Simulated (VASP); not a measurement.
# A single sheet of MgBr2: what the settings do to the level below the vacuum, part 2 of 4

Wanted: the error that each setting leaves in the work function or ionisation potential of a single sheet of MgBr2.

VASP 6.6.1, plane waves and PAW; the level of theory is named at each step.

So far, highest filled level below the vacuum (eV): step 2 (the base run) 7.28; step 3 (another mesh, mesh points along a 3, k-mesh 3×3×1) 7.25.

## 4. Another mesh, mesh points along a 6, k-mesh 6×6×1

Level of this step: PBEsol; plane waves and PAW (Br, Mg) (VASP).

INCAR reads:

```
SYSTEM = MgBr2
PREC = Normal
ENCUT = 350
EDIFF = 1E-06
NELM = 120
ISMEAR = 0
SIGMA = 0.05
LREAL = .FALSE.
ALGO = Normal
GGA = PS
NBANDS = 14
LORBIT = 11
LWAVE = .FALSE.
LCHARG = .FALSE.
KPAR = 4
IDIPOL = 3
LDIPOL = .TRUE.
DIPOL = 0.5 0.5 0.5
LVHAR = .TRUE.
LVACPOTAV = .TRUE.
```

POSCAR reads:

```
MgBr2
1.0
    3.8100000000      0.0000000000      0.0000000000
   -1.9050000000      3.2995567880      0.0000000000
    0.0000000000      0.0000000000     18.1300000000
Br Mg
2 1
Direct
    0.3333333330      0.6666666670      0.5863210150
    0.6666666670      0.3333333330      0.4136789850
    0.0000000000      0.0000000000      0.5000000000
```

KPOINTS reads:

```
Automatic mesh
0
Gamma
6 6 1
0 0 0
```

PAW data sets: Br and Mg (PBE family, release 64).

Launch:

```sh
$ mpirun -np 4 vasp_std
```

Output:

```text
[banner, memory and clock lines left out]
running    4 mpi-ranks, on    1 nodes
[...]
[... a notice as in an earlier step ...]

 LDA part: xc-table for (Slater+PW92), standard interpolation
 POSCAR, INCAR and KPOINTS ok, starting setup
[...]
entering main loop
       N       E                     dE             d eps       ncg     rms          rms(c)
DAV:   1     0.106924608836E+03    0.10692E+03   -0.41624E+03   196   0.603E+02
DAV:   2     0.423510379669E+01   -0.10269E+03   -0.96636E+02   354   0.130E+02
DAV:   3    -0.983744016488E+01   -0.14073E+02   -0.13995E+02   250   0.601E+01
DAV:   4    -0.101425786972E+02   -0.30514E+00   -0.30481E+00   268   0.106E+01
[...]
DAV:  17    -0.991572721420E+01   -0.78460E-05   -0.15553E-07   188   0.161E-03    0.756E-04
DAV:  18    -0.991572837763E+01   -0.11634E-05   -0.32769E-08   200   0.760E-04    0.217E-04
DAV:  19    -0.991572900940E+01   -0.63177E-06   -0.18079E-08   194   0.480E-04
 [... a notice as in an earlier step ...]

   1 F= -.99157290E+01 E0= -.99157290E+01  d E =-.366002E-16
```

Wall time 10 s (4 MPI ranks of AMD EPYC 7R43, shared host); peak memory 0.54 GiB; 37 s of CPU time.

OUTCAR, selected parts (step 4):

```text
  Total       -0.4301013     -0.4301013     -1.0900172      0.0000000      0.0000000      0.0000000
  in kB       -3.0234511     -3.0234511     -7.6624125      0.0000000      0.0000000      0.0000000
  external PRESSURE =      -4.5697716 kB  Pullay stress =       0.0000000 kB

 POSITION                                       TOTAL-FORCE (eV/Angst)
 -----------------------------------------------------------------------------------
     -0.00000      2.19970     10.63000        -0.000000      0.000000     -0.342350
      1.90500      1.09985      7.50000        -0.000000     -0.000000      0.342350
      0.00000      0.00000      9.06500         0.000000      0.000000      0.000000
 -----------------------------------------------------------------------------------
    total drift:                               -0.000000      0.000000     -0.000000

  FREE ENERGIE OF THE ION-ELECTRON SYSTEM (eV)
  ---------------------------------------------------
  free  energy   TOTEN  =        -9.9157290094 eV

  energy  without entropy=       -9.9157290094  energy(sigma->0) =       -9.91572901

[... 1 part as in an earlier step ...]

[... 2 further parts left out ...]
[key lines of the parts left out:]
E-fermi :  -4.4223
```

Against the base run its depth below the vacuum changes by -0.00 eV and the energy by +0.2 meV an atom.

## 5. Another mesh, mesh points along a 12, k-mesh 12×12×1

INCAR is that of step 4.

POSCAR is that of step 4.

KPOINTS reads:

```
Automatic mesh
0
Gamma
12 12 1
0 0 0
```

Launch:

```sh
$ mpirun -np 4 vasp_std
```

Output:

```text
[... set-up lines as in an earlier step ...]
 entering main loop
       N       E                     dE             d eps       ncg     rms          rms(c)
DAV:   1     0.109049452915E+03    0.10905E+03   -0.41903E+03   532   0.602E+02
DAV:   2     0.493314168397E+01   -0.10412E+03   -0.94754E+02   868   0.133E+02
DAV:   3    -0.979634201821E+01   -0.14729E+02   -0.14611E+02   700   0.618E+01
DAV:   4    -0.101425337760E+02   -0.34619E+00   -0.34586E+00   700   0.114E+01
[...]
DAV:  16    -0.991630428865E+01   -0.27678E-05   -0.53356E-08   578   0.128E-03    0.742E-04
DAV:  17    -0.991631262658E+01   -0.83379E-05   -0.17502E-07   494   0.174E-03    0.596E-04
DAV:  18    -0.991631346080E+01   -0.83422E-06   -0.25557E-08   566   0.683E-04
 [... a notice as in an earlier step ...]

   1 F= -.99163135E+01 E0= -.99163135E+01  d E =-.178067E-10
```

It took 15 s on 4 MPI ranks; peak memory 0.56 GiB.

From OUTCAR (step 5):

```text
  Total       -0.4345864     -0.4345864     -1.0889798      0.0000000      0.0000000      0.0000000
  in kB       -3.0549796     -3.0549796     -7.6551202      0.0000000      0.0000000      0.0000000
  external PRESSURE =      -4.5883598 kB  Pullay stress =       0.0000000 kB

 POSITION                                       TOTAL-FORCE (eV/Angst)
 -----------------------------------------------------------------------------------
     -0.00000      2.19970     10.63000         0.000000     -0.000000     -0.342029
      1.90500      1.09985      7.50000        -0.000000      0.000000      0.342029
      0.00000      0.00000      9.06500         0.000000      0.000000     -0.000000
 -----------------------------------------------------------------------------------
    total drift:                               -0.000000      0.000000     -0.000000

  FREE ENERGIE OF THE ION-ELECTRON SYSTEM (eV)
  ---------------------------------------------------
  free  energy   TOTEN  =        -9.9163134608 eV

  energy  without entropy=       -9.9163134608  energy(sigma->0) =       -9.91631346

[... 1 part as in an earlier step ...]

[... 2 further parts left out ...]
[key lines of the parts left out:]
E-fermi :  -4.4971
```

Against the base run its depth below the vacuum changes by +0.00 eV and the energy by -0.0 meV an atom.

## 6. The series together

Times are for 4 MPI ranks of AMD EPYC 7R43, shared host. The runs compared:

| no. | mesh points along a | highest filled level below the vacuum (eV) | energy at zero smearing (eV) | time | memory (GiB) |
| --- | --- | --- | --- | --- | --- |
| 1 | 3 | 7.248 | -9.812 | 5 s | 0.34 |
| 2 | 6 | 7.283 | -9.916 | 10 s | 0.54 |
| 3 | 12 | 7.284 | -9.916 | 15 s | 0.56 |

## 7. Another vacuum, vacuum width 5

Too little vacuum lets the faces of neighbouring images overlap, and too much only costs plane waves.

INCAR is that of step 5.

POSCAR reads:

```
MgBr2
1.0
    3.8100000000      0.0000000000      0.0000000000
   -1.9050000000      3.2995567880      0.0000000000
    0.0000000000      0.0000000000      8.1300000039
Br Mg
2 1
Direct
    0.3333333330      0.6666666670      0.6924969251
    0.6666666670      0.3333333330      0.3075030749
    0.0000000000      0.0000000000      0.5000000000
```

KPOINTS reads:

```
Automatic mesh
0
Gamma
9 9 1
0 0 0
```

Launch:

```sh
$ mpirun -np 4 vasp_std
```

Output:

```text
[... set-up lines as in an earlier step ...]
 entering main loop
       N       E                     dE             d eps       ncg     rms          rms(c)
DAV:   1     0.781005386873E+02    0.78101E+02   -0.49336E+03   336   0.667E+02
DAV:   2    -0.361949505680E+01   -0.81720E+02   -0.76403E+02   516   0.144E+02
DAV:   3    -0.100721595506E+02   -0.64527E+01   -0.64160E+01   420   0.457E+01
DAV:   4    -0.101437420409E+02   -0.71582E-01   -0.71558E-01   414   0.593E+00
DAV:   5    -0.101446098034E+02   -0.86776E-03   -0.86771E-03   450   0.655E-01    0.393E+00
DAV:   6    -0.994810247651E+01    0.19651E+00   -0.21917E-01   342   0.251E+00    0.239E+00
DAV:   7    -0.991443548089E+01    0.33667E-01   -0.12090E-01   396   0.185E+00    0.788E-01
DAV:   8    -0.991271070759E+01    0.17248E-02   -0.74168E-03   408   0.539E-01    0.566E-02
DAV:   9    -0.991270193983E+01    0.87678E-05   -0.43231E-04   450   0.154E-01    0.559E-02
DAV:  10    -0.991270849517E+01   -0.65553E-05   -0.30394E-05   408   0.354E-02    0.291E-02
DAV:  11    -0.991271494348E+01   -0.64483E-05   -0.74050E-06   384   0.191E-02    0.555E-03
DAV:  12    -0.991271574444E+01   -0.80096E-06   -0.20407E-06   410   0.956E-03
 -----------------------------------------------------------------------------
|                                                                             |
|           W    W    AA    RRRRR   N    N  II  N    N   GGGG   !!!           |
|           W    W   A  A   R    R  NN   N  II  NN   N  G    G  !!!           |
|           W    W  A    A  R    R  N N  N  II  N N  N  G       !!!           |
|           W WW W  AAAAAA  RRRRR   N  N N  II  N  N N  G  GGG   !            |
|           WW  WW  A    A  R   R   N   NN  II  N   NN  G    G                |
|           W    W  A    A  R    R  N    N  II  N    N   GGGG   !!!           |
|                                                                             |
|     The minimum charge density times volume of the cell along the axis      |
|     of the dipole correction is larger 1E-1, which could mean that your     |
|     workfunction is not accurate as there is no field free region in        |
|     your cell. Please consider either increasing the size of your cell      |
|     along the dipole correction (vacuum dimension) or perhaps               |
|     increasing the precision of your calculation.                           |
|                                                                             |
 -----------------------------------------------------------------------------

 [... a notice as in an earlier step ...]

   1 F= -.99127157E+01 E0= -.99127157E+01  d E =-.100365E-13
 -----------------------------------------------------------------------------
|                                                                             |
|           W    W    AA    RRRRR   N    N  II  N    N   GGGG   !!!           |
|           W    W   A  A   R    R  NN   N  II  NN   N  G    G  !!!           |
|           W    W  A    A  R    R  N N  N  II  N N  N  G       !!!           |
|           W WW W  AAAAAA  RRRRR   N  N N  II  N  N N  G  GGG   !            |
|           WW  WW  A    A  R   R   N   NN  II  N   NN  G    G                |
|           W    W  A    A  R    R  N    N  II  N    N   GGGG   !!!           |
|                                                                             |
|     The minimum charge density times volume of the cell along the axis      |
|     of the dipole correction is larger 1E-1, which could mean that your     |
|     workfunction is not accurate as there is no field free region in        |
|     your cell. Please consider either increasing the size of your cell      |
|     along the dipole correction (vacuum dimension) or perhaps               |
|     increasing the precision of your calculation.                           |
|                                                                             |
 -----------------------------------------------------------------------------

 [... a notice as in an earlier step ...]
```

Run time: 4.8 s. Hardware: 4 MPI ranks; peak memory 0.39 GiB.

Parts of OUTCAR (step 7):

```text
   ENCUT  =  350.0 eV  25.72 Ry    5.07 a.u.   5.81  5.81 12.40*2*pi/ulx,y,z

   NELECT =      16.0000    total number of electrons

 E-fermi :  -1.2756

 k-point     1 :       0.0000    0.0000    0.0000
  band No.  band energies     occupation
    ...
      4      -2.1268      2.00000
      5      -1.8028      2.00000
      6      -1.8027      2.00000
      7      -1.5254      2.00000
      8      -1.5254      2.00000
      9       2.8711      0.00000
     10       4.4331      0.00000
     11       6.3677      0.00000
     12       7.4313      0.00000
     13       7.4313      0.00000
    ...

  Total       -0.4041809     -0.4041809     -1.1163773      0.0000000      0.0000000     -0.0000000
  in kB       -6.3360008     -6.3360008    -17.5005001      0.0000000      0.0000000     -0.0000000
  external PRESSURE =     -10.0575006 kB  Pullay stress =       0.0000000 kB

 POSITION                                       TOTAL-FORCE (eV/Angst)
 -----------------------------------------------------------------------------------
     -0.00000      2.19970      5.63000         0.000000      0.000000     -0.347049
      1.90500      1.09985      2.50000        -0.000000     -0.000000      0.347049
      0.00000      0.00000      4.06500         0.000000      0.000000      0.000000
 -----------------------------------------------------------------------------------
    total drift:                               -0.000000      0.000000     -0.000000

  FREE ENERGIE OF THE ION-ELECTRON SYSTEM (eV)
  ---------------------------------------------------
  free  energy   TOTEN  =        -9.9127157444 eV

  energy  without entropy=       -9.9127157444  energy(sigma->0) =       -9.91271574

[... 4 parts as in an earlier step ...]

[... 13 further parts left out ...]
```

This step gave:

* electronic cycles: 12
* free energy (TOTEN): -9.913 eV
* Fermi energy: -1.276 eV
* gap on the k-mesh: 4.397 eV
* least direct gap on the k-mesh: 4.397 eV

Force by atom:

| atom | x (eV/Å) | y (eV/Å) | z (eV/Å) | size |
| --- | --- | --- | --- | --- |
| Br1 | 0.000 | 0.000 | -0.347 | 0.347 |
| Br2 | 0.000 | 0.000 | 0.347 | 0.347 |
| Mg3 | 0.000 | 0.000 | 0.000 | 0.000 |

The program found no flat vacuum in this gap and printed no vacuum level, so no level below the vacuum can be given.

## 8. Another vacuum, vacuum width 8

INCAR is that of step 7.

POSCAR reads:

```
MgBr2
1.0
    3.8100000000      0.0000000000      0.0000000000
   -1.9050000000      3.2995567880      0.0000000000
    0.0000000000      0.0000000000     11.1300000039
Br Mg
2 1
Direct
    0.3333333330      0.6666666670      0.6406109615
    0.6666666670      0.3333333330      0.3593890385
    0.0000000000      0.0000000000      0.5000000000
```

KPOINTS is that of step 7.

Launch:

```sh
$ mpirun -np 4 vasp_std
```

Output:

```text
[... set-up lines as in an earlier step ...]
 entering main loop
       N       E                     dE             d eps       ncg     rms          rms(c)
DAV:   1     0.863095459642E+02    0.86310E+02   -0.45813E+03   336   0.639E+02
DAV:   2    -0.200173110316E+01   -0.88311E+02   -0.82484E+02   550   0.137E+02
DAV:   3    -0.100212355294E+02   -0.80195E+01   -0.79749E+01   426   0.501E+01
DAV:   4    -0.101457668084E+02   -0.12453E+00   -0.12449E+00   414   0.743E+00
[...]
DAV:  13    -0.991638397336E+01   -0.20341E-04   -0.10364E-05   366   0.147E-02    0.427E-03
DAV:  14    -0.991638658515E+01   -0.26118E-05   -0.68101E-07   318   0.494E-03    0.116E-03
DAV:  15    -0.991638708829E+01   -0.50314E-06   -0.14517E-07   294   0.231E-03
 [... a notice as in an earlier step ...]

   1 F= -.99163871E+01 E0= -.99163871E+01  d E =-.108760E-12
```

Elapsed: 7.2 s, on 4 MPI ranks; peak memory 0.46 GiB; 25 s of CPU time.

From OUTCAR (step 8):

```text
  Total       -0.4348608     -0.4348608     -1.0888642     -0.0000000      0.0000000     -0.0000000
  in kB       -4.9794923     -4.9794923    -12.4683380     -0.0000000      0.0000000     -0.0000000
  external PRESSURE =      -7.4757742 kB  Pullay stress =       0.0000000 kB

 POSITION                                       TOTAL-FORCE (eV/Angst)
 -----------------------------------------------------------------------------------
     -0.00000      2.19970      7.13000         0.000000      0.000000     -0.344318
      1.90500      1.09985      4.00000        -0.000000     -0.000000      0.344318
      0.00000      0.00000      5.56500        -0.000000      0.000000      0.000000
 -----------------------------------------------------------------------------------
    total drift:                                0.000000     -0.000000      0.000000

  FREE ENERGIE OF THE ION-ELECTRON SYSTEM (eV)
  ---------------------------------------------------
  free  energy   TOTEN  =        -9.9163870883 eV

  energy  without entropy=       -9.9163870883  energy(sigma->0) =       -9.91638709

[... 1 part as in an earlier step ...]

[... 2 further parts left out ...]
[key lines of the parts left out:]
E-fermi :  -2.8411
```

Against the base run its depth below the vacuum changes by -0.01 eV and the energy by -0.0 meV an atom.

## 9. Another vacuum, vacuum width 24

INCAR is that of step 8.

POSCAR reads:

```
MgBr2
1.0
    3.8100000000      0.0000000000      0.0000000000
   -1.9050000000      3.2995567880      0.0000000000
    0.0000000000      0.0000000000     27.1300000039
Br Mg
2 1
Direct
    0.3333333330      0.6666666670      0.5576852194
    0.6666666670      0.3333333330      0.4423147806
    0.0000000000      0.0000000000      0.5000000000
```

KPOINTS is that of step 8.

Launch:

```sh
$ mpirun -np 4 vasp_std
```

Output:

```text
[... set-up lines as in an earlier step ...]
 entering main loop
       N       E                     dE             d eps       ncg     rms          rms(c)
DAV:   1     0.119232790865E+03    0.11923E+03   -0.37657E+03   336   0.565E+02
DAV:   2     0.771310265214E+01   -0.11152E+03   -0.10254E+03   594   0.123E+02
DAV:   3    -0.968010943383E+01   -0.17393E+02   -0.17304E+02   426   0.645E+01
DAV:   4    -0.101401209963E+02   -0.46001E+00   -0.45931E+00   444   0.126E+01
[...]
DAV:  18    -0.991612360907E+01   -0.24419E-05   -0.33128E-08   330   0.122E-03    0.866E-04
DAV:  19    -0.991612492210E+01   -0.13130E-05   -0.17926E-08   348   0.725E-04    0.247E-04
DAV:  20    -0.991612541695E+01   -0.49485E-06   -0.82530E-09   336   0.416E-04
 [... a notice as in an earlier step ...]

   1 F= -.99161254E+01 E0= -.99161254E+01  d E =-.608222E-15
```

The job ended after 18 s (4 MPI ranks; peak memory 0.72 GiB; 68 s of CPU time).

Parts of OUTCAR (step 9):

```text
  Total       -0.4344812     -0.4344812     -1.0884883     -0.0000000      0.0000000      0.0000000
  in kB       -2.0410387     -2.0410387     -5.1133318     -0.0000000      0.0000000      0.0000000
  external PRESSURE =      -3.0651364 kB  Pullay stress =       0.0000000 kB

 POSITION                                       TOTAL-FORCE (eV/Angst)
 -----------------------------------------------------------------------------------
     -0.00000      2.19970     15.13000         0.000000     -0.000000     -0.342221
      1.90500      1.09985     12.00000        -0.000000      0.000000      0.342221
      0.00000      0.00000     13.56500         0.000000      0.000000      0.000000
 -----------------------------------------------------------------------------------
    total drift:                                0.000000      0.000000     -0.000000

  FREE ENERGIE OF THE ION-ELECTRON SYSTEM (eV)
  ---------------------------------------------------
  free  energy   TOTEN  =        -9.9161254170 eV

  energy  without entropy=       -9.9161254170  energy(sigma->0) =       -9.91612542

[... 1 part as in an earlier step ...]

[... 2 further parts left out ...]
[key lines of the parts left out:]
E-fermi :  -5.2957
```

Against the base run its depth below the vacuum changes by +0.00 eV and the energy by +0.1 meV an atom.

## 10. The series together

Times are for 4 MPI ranks of AMD EPYC 7R43, shared host. Results by setting:

| no. | vacuum width | electronic cycles | free energy (TOTEN) (eV) | gap on the k-mesh (eV) | time | memory (GiB) |
| --- | --- | --- | --- | --- | --- | --- |
| 1 | 5 | 12 | -9.913 | 4.397 | 4.8 s | 0.39 |
| 2 | 8 | 15 | -9.916 | 4.594 | 7.2 s | 0.46 |
| 3 | 24 | 20 | -9.916 | 4.632 | 18 s | 0.72 |

[end of part 2 of 4]

[Lines on the potential files, build, host, timing and source positions are cut from VASP's logs without a mark.]

[Logs are printed without paths, hosts, clocks, repeated set-up lines and the standing remarks that a program may print on its own settings, such as how far it seeks lower states.]

[Hosts, paths, dates, database ids (printed as entryN), source tags and the programs' standing remarks are cut or masked in the printed files.]

[In band tables of VASP the shares of atoms and orbitals are scaled to a sum of 1 inside the atoms' spheres.]

[Runs that stopped without an error message from VASP are left out.]
